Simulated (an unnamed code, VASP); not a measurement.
# Cross-check of Cu2O between VASP and the unnamed code, part 2 of 3

Wanted: the spread between two codes on one cell, functional and k mesh. The cell is taken from a series of runs on this material, whose earlier steps may have relaxed, scaled, displaced or heated it; both programs get it as it stands.

VASP 6.6.1 and the unnamed code.

So far: The structure; VASP: zone-centre phonons, PBEsol.

**2. VASP: zone-centre phonons, PBEsol (continued)**

Level of this step: PBEsol, no spin polarisation; plane waves and PAW (Cu, O) (VASP).

Parts of OUTCAR (step 2):

```text
ion  position               nearest neighbor table
   1  0.250  0.250  0.250-   5 1.84   6 1.84
   2  0.250  0.750  0.750-   5 1.84   6 1.84
   3  0.750  0.750  0.250-   5 1.84   6 1.84
   4  0.750  0.250  0.750-   5 1.84   6 1.84
   5  0.000  0.000  0.000-   1 1.84   2 1.84   3 1.84   4 1.84
   6  0.500  0.500  0.500-   1 1.84   2 1.84   3 1.84   4 1.84

  LATTYP: Found a simple cubic cell.
 ALAT       =     4.2600000000

 Subroutine GETGRP returns: Found 48 space group operations
 (whereof 24 operations were pure point group operations)

The static configuration has the point symmetry T_d .
 The point group associated with its full space group is O_h .

 Found     20 irreducible k-points:

   k-points           NKPTS =     20   k-points in BZ     NKDIM =     20   number of bands    NBANDS=     34

   dimension x,y,z NGX =    32 NGY =   32 NGZ =   32
   dimension x,y,z NGXF=    64 NGYF=   64 NGZF=   64

   ENCUT  =  520.0 eV  38.22 Ry    6.18 a.u.   7.92  7.92  7.92*2*pi/ulx,y,z

   NELECT =      56.0000    total number of electrons

 k-points in reciprocal lattice and weights: Automatic mesh
   0.00000000  0.00000000  0.00000000       0.005
   0.16666667  0.00000000  0.00000000       0.028
   0.33333333  0.00000000  0.00000000       0.028
   0.50000000  0.00000000  0.00000000       0.014
   0.16666667  0.16666667  0.00000000       0.056
   0.33333333  0.16666667  0.00000000       0.111
   0.50000000  0.16666667  0.00000000       0.056
   0.33333333  0.33333333  0.00000000       0.056
   0.50000000  0.33333333  0.00000000       0.056
[...]
0.50000000  0.50000000  0.33333333       0.028
   0.50000000  0.50000000  0.50000000       0.005

 average (electrostatic) potential at core
       1 -65.9200       2 -65.9200       3 -65.9200       4 -65.9200       5 -72.0211
       6 -72.0211

  Total       -1.1890068     -1.1890068     -1.1890068      0.0000000     -0.0000000      0.0000000
  in kB      -24.6414416    -24.6414416    -24.6414416      0.0000000     -0.0000000      0.0000000
  external PRESSURE =     -24.6414416 kB  Pullay stress =       0.0000000 kB

  energy-cutoff  :      520.00
  volume of cell :       77.31
      direct lattice vectors                 reciprocal lattice vectors
     4.260000000  0.000000000  0.000000000     0.234741784  0.000000000  0.000000000
     0.000000000  4.260000000  0.000000000     0.000000000  0.234741784  0.000000000
     0.000000000  0.000000000  4.260000000     0.000000000  0.000000000  0.234741784

 POSITION                                       TOTAL-FORCE (eV/Angst)
 -----------------------------------------------------------------------------------
      1.06500      1.06500      1.06500         0.000000      0.000000     -0.000000
      1.06500      3.19500      3.19500        -0.000000     -0.000000      0.000000
      3.19500      3.19500      1.06500         0.000000     -0.000000     -0.000000
[...]
2     0.00000    -1.71316    -0.00000
    3     0.00000     0.00000    -1.71316

 Eigenvectors and eigenvalues of the dynamical matrix
 ----------------------------------------------------

   1 f  =   18.956613 THz   119.107913 2PiTHz  632.324548 cm-1    78.398217 meV
             X         Y         Z           dx          dy          dz
      1.065000  1.065000  1.065000    -0.128420   -0.128420   -0.155987
      1.065000  3.195000  3.195000     0.128420   -0.128420   -0.155987
      3.195000  3.195000  1.065000     0.128420    0.128420   -0.155987
      3.195000  1.065000  3.195000    -0.128420    0.128420   -0.155987
      0.000000  0.000000  0.000000    -0.000000    0.000000    0.620781
      2.130000  2.130000  2.130000    -0.000000    0.000000    0.620781

   2 f  =   18.956613 THz   119.107913 2PiTHz  632.324548 cm-1    78.398217 meV
             X         Y         Z           dx          dy          dz
      1.065000  1.065000  1.065000     0.073223    0.035693    0.049179
      1.065000  3.195000  3.195000     0.198871   -0.188314   -0.174828
      3.195000  3.195000  1.065000     0.073223    0.035693   -0.049179
      3.195000  1.065000  3.195000     0.198871   -0.188314    0.174828
      0.000000  0.000000  0.000000    -0.541424    0.303692   -0.000000
      2.130000  2.130000  2.130000    -0.541424    0.303692   -0.000000

   3 f  =   18.956613 THz   119.107913 2PiTHz  632.324548 cm-1    78.398217 meV
             X         Y         Z           dx          dy          dz
      1.065000  1.065000  1.065000     0.188314    0.198871    0.174828
      1.065000  3.195000  3.195000    -0.035693    0.073223    0.049179
      3.195000  3.195000  1.065000     0.188314    0.198871   -0.174828
      3.195000  1.065000  3.195000    -0.035693    0.073223   -0.049179
      0.000000  0.000000  0.000000    -0.303692   -0.541424    0.000000
      2.130000  2.130000  2.130000    -0.303692   -0.541424    0.000000

   4 f  =   15.481443 THz    97.272774 2PiTHz  516.405348 cm-1    64.026074 meV
             X         Y         Z           dx          dy          dz
      1.065000  1.065000  1.065000     0.000000   -0.000000    0.000000
      1.065000  3.195000  3.195000    -0.000000   -0.000000    0.000000
      3.195000  3.195000  1.065000    -0.000000    0.000000   -0.000000
      3.195000  1.065000  3.195000    -0.000000    0.000000    0.000000
      0.000000  0.000000  0.000000     0.460848   -0.182248   -0.504385
      2.130000  2.130000  2.130000    -0.460848    0.182248    0.504385

   5 f  =   15.481443 THz    97.272774 2PiTHz  516.405348 cm-1    64.026074 meV
             X         Y         Z           dx          dy          dz
      1.065000  1.065000  1.065000    -0.000000    0.000000   -0.000000
      1.065000  3.195000  3.195000     0.000000    0.000000   -0.000000
      3.195000  3.195000  1.065000     0.000000   -0.000000    0.000000
      3.195000  1.065000  3.195000     0.000000    0.000000   -0.000000
      0.000000  0.000000  0.000000    -0.473243    0.174675   -0.495509
      2.130000  2.130000  2.130000     0.473243   -0.174675    0.495509

   6 f  =   15.481443 THz    97.272774 2PiTHz  516.405348 cm-1    64.026074 meV
             X         Y         Z           dx          dy          dz
      1.065000  1.065000  1.065000     0.000000    0.000000    0.000000
      1.065000  3.195000  3.195000     0.000000   -0.000000   -0.000000
      3.195000  3.195000  1.065000     0.000000    0.000000    0.000000
      3.195000  1.065000  3.195000     0.000000   -0.000000   -0.000000
      0.000000  0.000000  0.000000    -0.252308   -0.660511    0.008130
      2.130000  2.130000  2.130000     0.252308    0.660511   -0.008130

   7 f  =   10.488078 THz    65.898537 2PiTHz  349.844624 cm-1    43.375186 meV
             X         Y         Z           dx          dy          dz
      1.065000  1.065000  1.065000     0.288675    0.288675    0.288675
      1.065000  3.195000  3.195000     0.288675   -0.288675   -0.288675
      3.195000  3.195000  1.065000    -0.288675   -0.288675    0.288675
      3.195000  1.065000  3.195000    -0.288675    0.288675   -0.288675
      0.000000  0.000000  0.000000    -0.000000   -0.000000    0.000000
      2.130000  2.130000  2.130000    -0.000000    0.000000    0.000000

   8 f  =    4.446655 THz    27.939155 2PiTHz  148.324434 cm-1    18.389878 meV
             X         Y         Z           dx          dy          dz
      1.065000  1.065000  1.065000     0.262710   -0.181524   -0.236768
      1.065000  3.195000  3.195000    -0.151803    0.404822    0.349578
      3.195000  3.195000  1.065000     0.008997   -0.435237    0.188778
      3.195000  1.065000  3.195000     0.101910    0.151109   -0.397568
      0.000000  0.000000  0.000000    -0.214725    0.058886    0.092912
      2.130000  2.130000  2.130000    -0.214725    0.058886    0.092912

   9 f  =    4.446655 THz    27.939155 2PiTHz  148.324434 cm-1    18.389878 meV
             X         Y         Z           dx          dy          dz
      1.065000  1.065000  1.065000     0.145928   -0.183534    0.340344
      1.065000  3.195000  3.195000    -0.152689   -0.219277    0.304601
      3.195000  3.195000  1.065000     0.437167    0.107705   -0.285256
      3.195000  1.065000  3.195000    -0.443928    0.071962   -0.249513
      0.000000  0.000000  0.000000     0.013089    0.216011   -0.106654
      2.130000  2.130000  2.130000     0.013089    0.216011   -0.106654

  10 f  =    4.446655 THz    27.939155 2PiTHz  148.324434 cm-1    18.389878 meV
             X         Y         Z           dx          dy          dz
      1.065000  1.065000  1.065000    -0.361365   -0.392760   -0.221367
      1.065000  3.195000  3.195000     0.417778   -0.094517    0.076877
      3.195000  3.195000  1.065000     0.172337    0.140942    0.322317
      3.195000  1.065000  3.195000    -0.115924    0.439186    0.024073
      0.000000  0.000000  0.000000    -0.109219   -0.089882   -0.195446
      2.130000  2.130000  2.130000    -0.109219   -0.089882   -0.195446

  11 f  =    2.500075 THz    15.708434 2PiTHz   83.393524 cm-1    10.339475 meV
             X         Y         Z           dx          dy          dz
      1.065000  1.065000  1.065000     0.270750    0.129240   -0.399990
      1.065000  3.195000  3.195000     0.270750   -0.129240    0.399990
      3.195000  3.195000  1.065000    -0.270750   -0.129240   -0.399990
      3.195000  1.065000  3.195000    -0.270750    0.129240    0.399990
      0.000000  0.000000  0.000000    -0.000000    0.000000    0.000000
      2.130000  2.130000  2.130000    -0.000000    0.000000    0.000000

  12 f  =    2.500075 THz    15.708434 2PiTHz   83.393524 cm-1    10.339475 meV
             X         Y         Z           dx          dy          dz
      1.065000  1.065000  1.065000     0.305551   -0.387252    0.081701
      1.065000  3.195000  3.195000     0.305551    0.387252   -0.081701
      3.195000  3.195000  1.065000    -0.305551    0.387252    0.081701
      3.195000  1.065000  3.195000    -0.305551   -0.387252   -0.081701
      0.000000  0.000000  0.000000     0.000000    0.000000   -0.000000
      2.130000  2.130000  2.130000     0.000000    0.000000   -0.000000

  13 f  =    2.157438 THz    13.555585 2PiTHz   71.964398 cm-1     8.922444 meV
             X         Y         Z           dx          dy          dz
      1.065000  1.065000  1.065000    -0.460934    0.069010    0.391924
      1.065000  3.195000  3.195000     0.460934    0.241221    0.219713
      3.195000  3.195000  1.065000    -0.150703   -0.241221   -0.391924
      3.195000  1.065000  3.195000     0.150703   -0.069010   -0.219713
      0.000000  0.000000  0.000000    -0.000000   -0.000000    0.000000
      2.130000  2.130000  2.130000    -0.000000   -0.000000    0.000000
    [... 43 further lines ...]
      0.000000  0.000000  0.000000    -0.175330    0.056445    0.149992
      2.130000  2.130000  2.130000    -0.175330    0.056445    0.149992

 MACROSCOPIC STATIC DIELECTRIC TENSOR IONIC CONTRIBUTION
 ------------------------------------------------------
           0.962438     0.000000     0.000000
           0.000000     0.962438    -0.000000
           0.000000     0.000000     0.962438
 ------------------------------------------------------

 ELASTIC MODULI CONTR FROM IONIC RELAXATION (kBar)
 Direction    XX          YY          ZZ          XY          YZ          ZX
 --------------------------------------------------------------------------------
 XX          -0.0000      0.0000      0.0000     -0.0000     -0.0000      0.0000
 YY           0.0000     -0.0000      0.0000      0.0000      0.0000      0.0000
 ZZ           0.0000      0.0000     -0.0000      0.0000     -0.0000     -0.0000
 XY          -0.0000      0.0000      0.0000   -611.3817      0.0000      0.0000
 YZ          -0.0000      0.0000     -0.0000      0.0000   -611.3817      0.0000
 ZX           0.0000      0.0000     -0.0000      0.0000      0.0000   -611.3817
 --------------------------------------------------------------------------------

 PIEZOELECTRIC TENSOR IONIC CONTR  for field in x, y, z        (C/m^2)
          XX          YY          ZZ          XY          YZ          ZX
  --------------------------------------------------------------------------------
  x     0.00000    -0.00000    -0.00000    -0.00000     0.00000    -0.00000
  y    -0.00000     0.00000     0.00000     0.00000    -0.00000     0.00000
  z    -0.00000    -0.00000     0.00000     0.00000     0.00000     0.00000
```

This run has no spin polarisation, so a moment on Cu, if there is one, isn't seen. With a direct gap this small, the dielectric response converges slowly with the mesh, so tensor and charges are uncertain; a mesh that holds the point of the least gap tends to give too large a tensor.

What the underlying runs cost (PBEsol, Cu2O, 6 atoms, k-mesh 6×6×6), on shared hosts:

| program | run | cutoff | hardware | wall time |
| --- | --- | --- | --- | --- |
| VASP | DFPT phonons and dielectric response | 520 eV | 2 MPI ranks of AMD EPYC 7R43 (Zen 3) | not given |
| unnamed code | DFPT phonons | 420 eV | 4 threads of Intel Xeon Platinum 8488C (Sapphire Rapids) | 40 s |

(Part 2 of 3 ends here.)

[Lines on the potential files, build, host, timing and source positions are cut from VASP's logs without a mark.]

[Logs are printed without paths, hosts, clocks, repeated set-up lines and the standing remarks that a program may print on its own settings, such as how far it seeks lower states.]

[Hosts, paths, dates, database ids (printed as entryN), source tags and the programs' standing remarks are cut or masked in the printed files.]
